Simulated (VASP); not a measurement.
# Si (R-3) in VASP: single point with PBE

Aim: the single point of Si with PBE.

All numbers are computed with VASP 6.6.1; they aren't measurements. Logs are shortened: lines on timing, memory, paths and dates and some standing lists are left out, and cuts for length are marked.

**1. The cell of the first run**

It takes space group R-3 (No. 148, trigonal). The conventional cell has a = 9.444 Å, b = 9.444 Å, c = 5.662 Å, α = 90.00°, β = 90.00°, γ = 120.00°. Si (site symmetry 1) has 4 Si at 2.36 to 2.39 Å within 3.1 Å. Within 3.1 Å of Si (site symmetry 3) lie 4 Si at 2.38 to 2.42 Å.

**2. Single point, PBE**

Contents of INCAR:

```
SYSTEM = Si
  PREC = Accurate
  ENCUT = 520
  EDIFF = 1E-6
  ISMEAR = 0
  SIGMA = 0.1
  LREAL = .False.
  LASPH = .True.
  NELM = 60
  ALGO = Normal
  ISIF = 2
  LWAVE = .False.
  LCHARG = .False.
  GGA = PE
  NBANDS = 26
```

Contents of KPOINTS:

```
regular mesh
0
Gamma
  9 9 9
  0 0 0
```

Contents of POSCAR:

```
Si
1.0
    4.7220944584      2.7263025067      1.8874954762
   -4.7220944584      2.7263025067      1.8874954762
    0.0000000000     -5.4526050134      1.8874954762
Si
8
Direct
    0.0198286409      0.7179188397      0.5217094231
    0.9801713591      0.2820811603      0.4782905769
    0.7140115969      0.7140115969      0.7140115969
    0.2820811603      0.4782905769      0.9801713591
    0.4782905769      0.9801713591      0.2820811603
    0.7179188397      0.5217094231      0.0198286409
    0.2859884031      0.2859884031      0.2859884031
    0.5217094231      0.0198286409      0.7179188397
```

Potentials or basis: VASP PAW PBE potentials, release 64 (Si).

Command:

```sh
$ cat potpaw_PBE.64/Si/POTCAR > POTCAR
$ mpirun -np 1 vasp_std > vasp.out
```

OUTCAR:

```text
SYSTEM = Si
   PREC = Accurate
   ENCUT = 520
   EDIFF = 1E-6
   ISMEAR = 0
   LREAL = .False.
   LASPH = .True.
   NELM = 60
   ISIF = 2
   GGA = PE

 ion  position               nearest neighbor table
   1  0.020  0.718  0.522-   2 2.36   3 2.38   8 2.39   6 2.39
   2  0.980  0.282  0.478-   1 2.36   7 2.38   5 2.39   4 2.39
   3  0.714  0.714  0.714-   8 2.38   1 2.38   6 2.38   7 2.42
   4  0.282  0.478  0.980-   6 2.36   7 2.38   5 2.39   2 2.39
   5  0.478  0.980  0.282-   8 2.36   7 2.38   4 2.39   2 2.39
   6  0.718  0.522  0.020-   4 2.36   3 2.38   8 2.39   1 2.39
   7  0.286  0.286  0.286-   5 2.38   2 2.38   4 2.38   3 2.42
   8  0.522  0.020  0.718-   5 2.36   3 2.38   6 2.39   1 2.39

  LATTYP: Found a trigonal (rhomboedric) cell.
 ALAT       =     5.7700555114
 COS(alpha) =    -0.3394896229

  Lattice vectors:

 A1 = (   4.7220944584,   2.7263025067,   1.8874954762)
 A2 = (  -4.7220944584,   2.7263025067,   1.8874954762)
 A3 = (   0.0000000000,  -5.4526050134,   1.8874954762)

Analysis of symmetry for initial positions (statically):
=====================================================================
 Subroutine PRICEL returns:
 Original cell was already a primitive cell.

 Routine SETGRP: Setting up the symmetry group for a
 trigonal (rhombohedral) supercell.

 Subroutine GETGRP returns: Found  6 space group operations
 (whereof  6 operations were pure point group operations)
 out of a pool of 12 trial point group operations.

The static configuration has the point symmetry S_6 .

Analysis of symmetry for dynamics (positions and initial velocities):
=====================================================================
 Subroutine PRICEL returns:
 Original cell was already a primitive cell.

 Routine SETGRP: Setting up the symmetry group for a
 trigonal (rhombohedral) supercell.

 Subroutine GETGRP returns: Found  6 space group operations
 (whereof  6 operations were pure point group operations)
 out of a pool of 12 trial point group operations.

The dynamic configuration has the point symmetry S_6 .

 Subroutine INISYM returns: Found  6 space group operations
 (whereof  6 operations are pure point group operations),
 and found     1 'primitive' translations

----------------------------------------------------------------------------------------

                                     Primitive cell

  volume of cell :     145.7961

  direct lattice vectors                    reciprocal lattice vectors
     4.722094458  2.726302507  1.887495476     0.105885218  0.061132859  0.176600865
    -4.722094458  2.726302507  1.887495476    -0.105885218  0.061132859  0.176600865
     0.000000000 -5.452605013  1.887495476     0.000000000 -0.122265718  0.176600865

  length of vectors
     5.770055511  5.770055511  5.770055511     0.214794719  0.214794719  0.214794719

  position of ions in fractional coordinates (direct lattice)
     0.019828641  0.717918840  0.521709423
     0.980171359  0.282081160  0.478290577
     0.714011597  0.714011597  0.714011597
     0.282081160  0.478290577  0.980171359
     0.478290577  0.980171359  0.282081160
     0.717918840  0.521709423  0.019828641
     0.285988403  0.285988403  0.285988403
     0.521709423  0.019828641  0.717918840

  ion indices of the primitive-cell ions
   primitive index   ion index
                 1           1
                 2           2
                 3           3
                 4           4
                 5           5
                 6           6
                 7           7
                 8           8

----------------------------------------------------------------------------------------

 KPOINTS: regular mesh

Automatic generation of k-mesh.
 Grid dimensions read from file:
 generate k-points for:    9    9    9

 Generating k-lattice:

  Cartesian coordinates                     Fractional coordinates (reciprocal lattice)
     0.011765024  0.006792540  0.019622318     0.111111111  0.000000000  0.000000000
    -0.011765024  0.006792540  0.019622318     0.000000000  0.111111111  0.000000000
     0.000000000 -0.013585080  0.019622318     0.000000000  0.000000000  0.111111111

  Length of vectors
     0.023866080  0.023866080  0.023866080

  Shift w.r.t. Gamma in fractional coordinates (k-lattice)
     0.000000000  0.000000000  0.000000000

 Subroutine IBZKPT returns following result:
 ===========================================

 Found    125 irreducible k-points:

 Following reciprocal coordinates:
            Coordinates               Weight
  0.000000  0.000000  0.000000      1.000000
  0.111111  0.000000  0.000000      6.000000
  0.222222  0.000000  0.000000      6.000000
  0.333333  0.000000 -0.000000      6.000000
  0.444444  0.000000  0.000000      6.000000
  0.111111  0.111111  0.000000      6.000000
[... 16 lines left out ...]
  0.444444  0.222222 -0.000000      6.000000
 -0.444444 -0.000000 -0.222222      6.000000
 [... further k-points ...]
   k-points           NKPTS =    125   k-points in BZ     NKDIM =    125   number of bands    NBANDS=     26
   number of dos      NEDOS =    301   number of ions     NIONS =      8
   total plane-waves  NPLWV = 110592
   dimension x,y,z NGX =    48 NGY =   48 NGZ =   48
   dimension x,y,z NGXF=    96 NGYF=   96 NGZF=   96
   ions per type =               8
   NGX,Y,Z   is equivalent  to a cutoff of  13.83, 13.83, 13.83 a.u.
   NGXF,Y,Z  is equivalent  to a cutoff of  27.66, 27.66, 27.66 a.u.
 SYSTEM =  Si
   PREC   = accura    normal or accurate (medium, high low for compatibility)
   ISTART =      0    job   : 0-new  1-cont  2-samecut
   ICHARG =      2    charge: 1-file 2-atom 10-const
   ISPIN  =      1    spin polarized calculation?
   LNONCOLLINEAR =      F non collinear calculations
   LSORBIT =      F    spin-orbit coupling
   LASPH  =      T    aspherical Exc in radial PAW
   ENCUT  =  520.0 eV  38.22 Ry    6.18 a.u.  10.73 10.73 10.73*2*pi/ulx,y,z
   NELM   =     60;   NELMIN=  2; NELMDL= -5     # of ELM steps
   EDIFF  = 0.1E-05   stopping-criterion for ELM
   LREAL  =      F    real-space projection
   EDIFFG = 0.1E-04   stopping-criterion for IOM
   NSW    =      0    number of steps for IOM
   IBRION =     -1    ionic relax: 0-MD 1-quasi-New 2-CG
   NFREE  =      0    steps in history (QN), initial steepest desc. (CG)
   ISIF   =      2    stress and relaxation
   ISYM   =      2    0-nonsym 1-usesym 2-fastsym
   POTIM  = 0.5000    time-step for ionic-motion
   TEBEG  =    0.0;   TEEND  =   0.0 temperature during run
   PSTRESS=    0.0 pullay stress
   NELECT =      32.0000    total number of electrons
   NUPDOWN=      -1.0000    fix difference up-down
   EMIN   =  10.00;   EMAX   =-10.00  energy-range for DOS
   EFERMI =   0.00;   METHOD = LEGACY
   ISMEAR =     0;   SIGMA  =   0.10  broadening in eV -4-tet -1-fermi 0-gaus
   EFERMI_NEDOS =   21; number of points for ismear=-14 and -15
   IALGO  =     38    algorithm
   IMIX   =      4    mixing-type and parameters
     AMIX     =   0.40;   BMIX     =  1.00
     AMIX_MAG =   1.60;   BMIX_MAG =  1.00
  volume/ion in A,a.u.               =      18.22       122.99
  Fermi-wavevector in a.u.,A,eV,Ry     =   0.987513  1.866129 13.268158  0.975182
  Thomas-Fermi vector in A             =   2.118973
   LORBIT       =      0    0 simple, 1 ext, 2 COOP (PROOUT), +10 PAW based schemes
   GGA     = PE    functional components
   LHFCALC =     F    Hartree Fock is set to
   AEXX    =    0.0000 exact exchange contribution
   IVDW    =     0    specifies the selected vdW correction
   LEPSILON=     F    determine dielectric tensor
   LRPA    =     F    only Hartree local field effects (RPA)
 non-spin polarized calculation
 Gauss-broadening in eV      SIGMA  =   0.10
  energy-cutoff  :      520.00
  volume of cell :      145.80
 maximum number of plane-waves:      3961
 NGX is ok and might be reduce to    48
   NGX = 21   NGY = 21   NGZ = 21

 number of electron      31.9999999 magnetization

 Free energy of the ion-electron system (eV)
  ---------------------------------------------------
  ext. energy  EPLUGINS =         0.00000000
  ---------------------------------------------------
  free energy    TOTEN  =       -42.11665136 eV

  energy without entropy =      -42.11474113  energy(sigma->0) =      -42.11569624

 E-fermi :   7.1186     XC(G=0):  -9.9903

 val. band max:        7.0351441712   @ k =  -0.4444   0.4444   0.4444
 cond. band min:       7.1199071767   @ k =   0.4444   0.1111  -0.0000
 fundamental gap:      0.0847630055
 Fermi energy:         7.1185861449

 k-point     1 :       0.0000    0.0000    0.0000
  band No.  band energies     occupation
      1      -5.6076      2.00000
      2      -1.2209      2.00000
      3      -0.7953      2.00000
      4      -0.7953      2.00000
      5      -0.5649      2.00000
      6       0.6017      2.00000
[... 18 lines left out ...]
     25      12.2383      0.00000
     26      12.7671      0.00000

 k-point     2 :       0.1111    0.0000    0.0000
  band No.  band energies     occupation
      1      -5.5333      2.00000
      2      -1.4081      2.00000
      3      -1.1381      2.00000
      4      -0.8633      2.00000
      5      -0.6295      2.00000
      6       0.5606      2.00000
[... 18 lines left out ...]
     25      12.1555      0.00000
     26      12.5450      0.00000

 k-point     3 :       0.2222    0.0000    0.0000
  band No.  band energies     occupation
      1      -5.3127      2.00000
      2      -2.0744      2.00000
      3      -1.4987      2.00000
      4      -1.0596      2.00000
      5      -0.7266      2.00000
      6       0.3738      2.00000
[... 572 lines left out ...]
 k-point    23 :       0.4444    0.2222   -0.0000
  band No.  band energies     occupation
      1      -4.3086      2.00000
      2      -3.4745      2.00000
      3      -2.6892      2.00000
      4      -1.6622      2.00000
      5      -0.3403      2.00000
      6       0.7025      2.00000
[... 18 lines left out ...]
     25      11.3484      0.00000
     26      11.5306      0.00000

 k-point    24 :      -0.4444   -0.0000   -0.2222
  band No.  band energies     occupation
      1      -4.3157      2.00000
      2      -3.4466      2.00000
      3      -2.6919      2.00000
      4      -1.7623      2.00000
      5      -0.0622      2.00000
      6       0.4614      2.00000
[... 18 lines left out ...]
     25      11.3339      0.00000
     26      11.9352      0.00000

 [... further k-points ...]
[... 5 lines left out ...]
  --------------------------------------------------------------------------------------
  -------------------------------------------------------------------------------------
  Total       -0.0725188     -0.0725188     -0.0761459      0.0000000      0.0000000      0.0000000
  in kB       -0.7969214     -0.7969214     -0.8367796      0.0000000      0.0000000      0.0000000
  external PRESSURE =      -0.8102075 kB  Pullay stress =       0.0000000 kB

 VOLUME and BASIS-vectors are now :
 -----------------------------------------------------------------------------
  energy-cutoff  :      520.00
  volume of cell :      145.80
      direct lattice vectors                 reciprocal lattice vectors
     4.722094458  2.726302507  1.887495476     0.105885218  0.061132859  0.176600865
    -4.722094458  2.726302507  1.887495476    -0.105885218  0.061132859  0.176600865
     0.000000000 -5.452605013  1.887495476     0.000000000 -0.122265718  0.176600865

 POSITION                                       TOTAL-FORCE (eV/Angst)
 -----------------------------------------------------------------------------------
     -3.29645     -0.83335      2.37722         0.001058     -0.000274     -0.001844
      3.29645      0.83335      3.28527        -0.001058      0.000274      0.001844
      0.00000      0.00000      4.04308         0.000000      0.000000     -0.000863
     -0.92652     -3.27148      3.28527         0.000766      0.000779      0.001844
     -2.36993      2.43813      3.28527         0.000292     -0.001053      0.001844
      0.92652      3.27148      2.37722        -0.000766     -0.000779     -0.001844
      0.00000      0.00000      1.61941         0.000000      0.000000      0.000863
      2.36993     -2.43813      2.37722        -0.000292      0.001053     -0.001844
 -----------------------------------------------------------------------------------
    total drift:                                0.000000     -0.000000     -0.000000

  FREE ENERGIE OF THE ION-ELECTRON SYSTEM (eV)
  ---------------------------------------------------
  free  energy   TOTEN  =       -42.1166513572 eV

  energy  without entropy=      -42.1147411299  energy(sigma->0) =      -42.11569624
```

It took 5.9 min on 1 thread of Intel Xeon Platinum 8488C (Sapphire Rapids), shared host; peak memory 0.52 GiB.

What came out:

```
Free energy            : -42.1167 eV
Pressure               : -0.1 GPa
Band gap on the k mesh : zero (band 16 reaches 7.17 eV, above the bottom of band 17 at 7.12 eV)
```

Forces on the atoms (eV/Å):
```
Si   0.001  0.000 -0.002
Si  -0.001  0.000  0.002
Si   0.000  0.000 -0.001
Si   0.001  0.001  0.002
Si   0.000 -0.001  0.002
Si  -0.001 -0.001 -0.002
Si   0.000  0.000  0.001
Si   0.000  0.001 -0.002
```
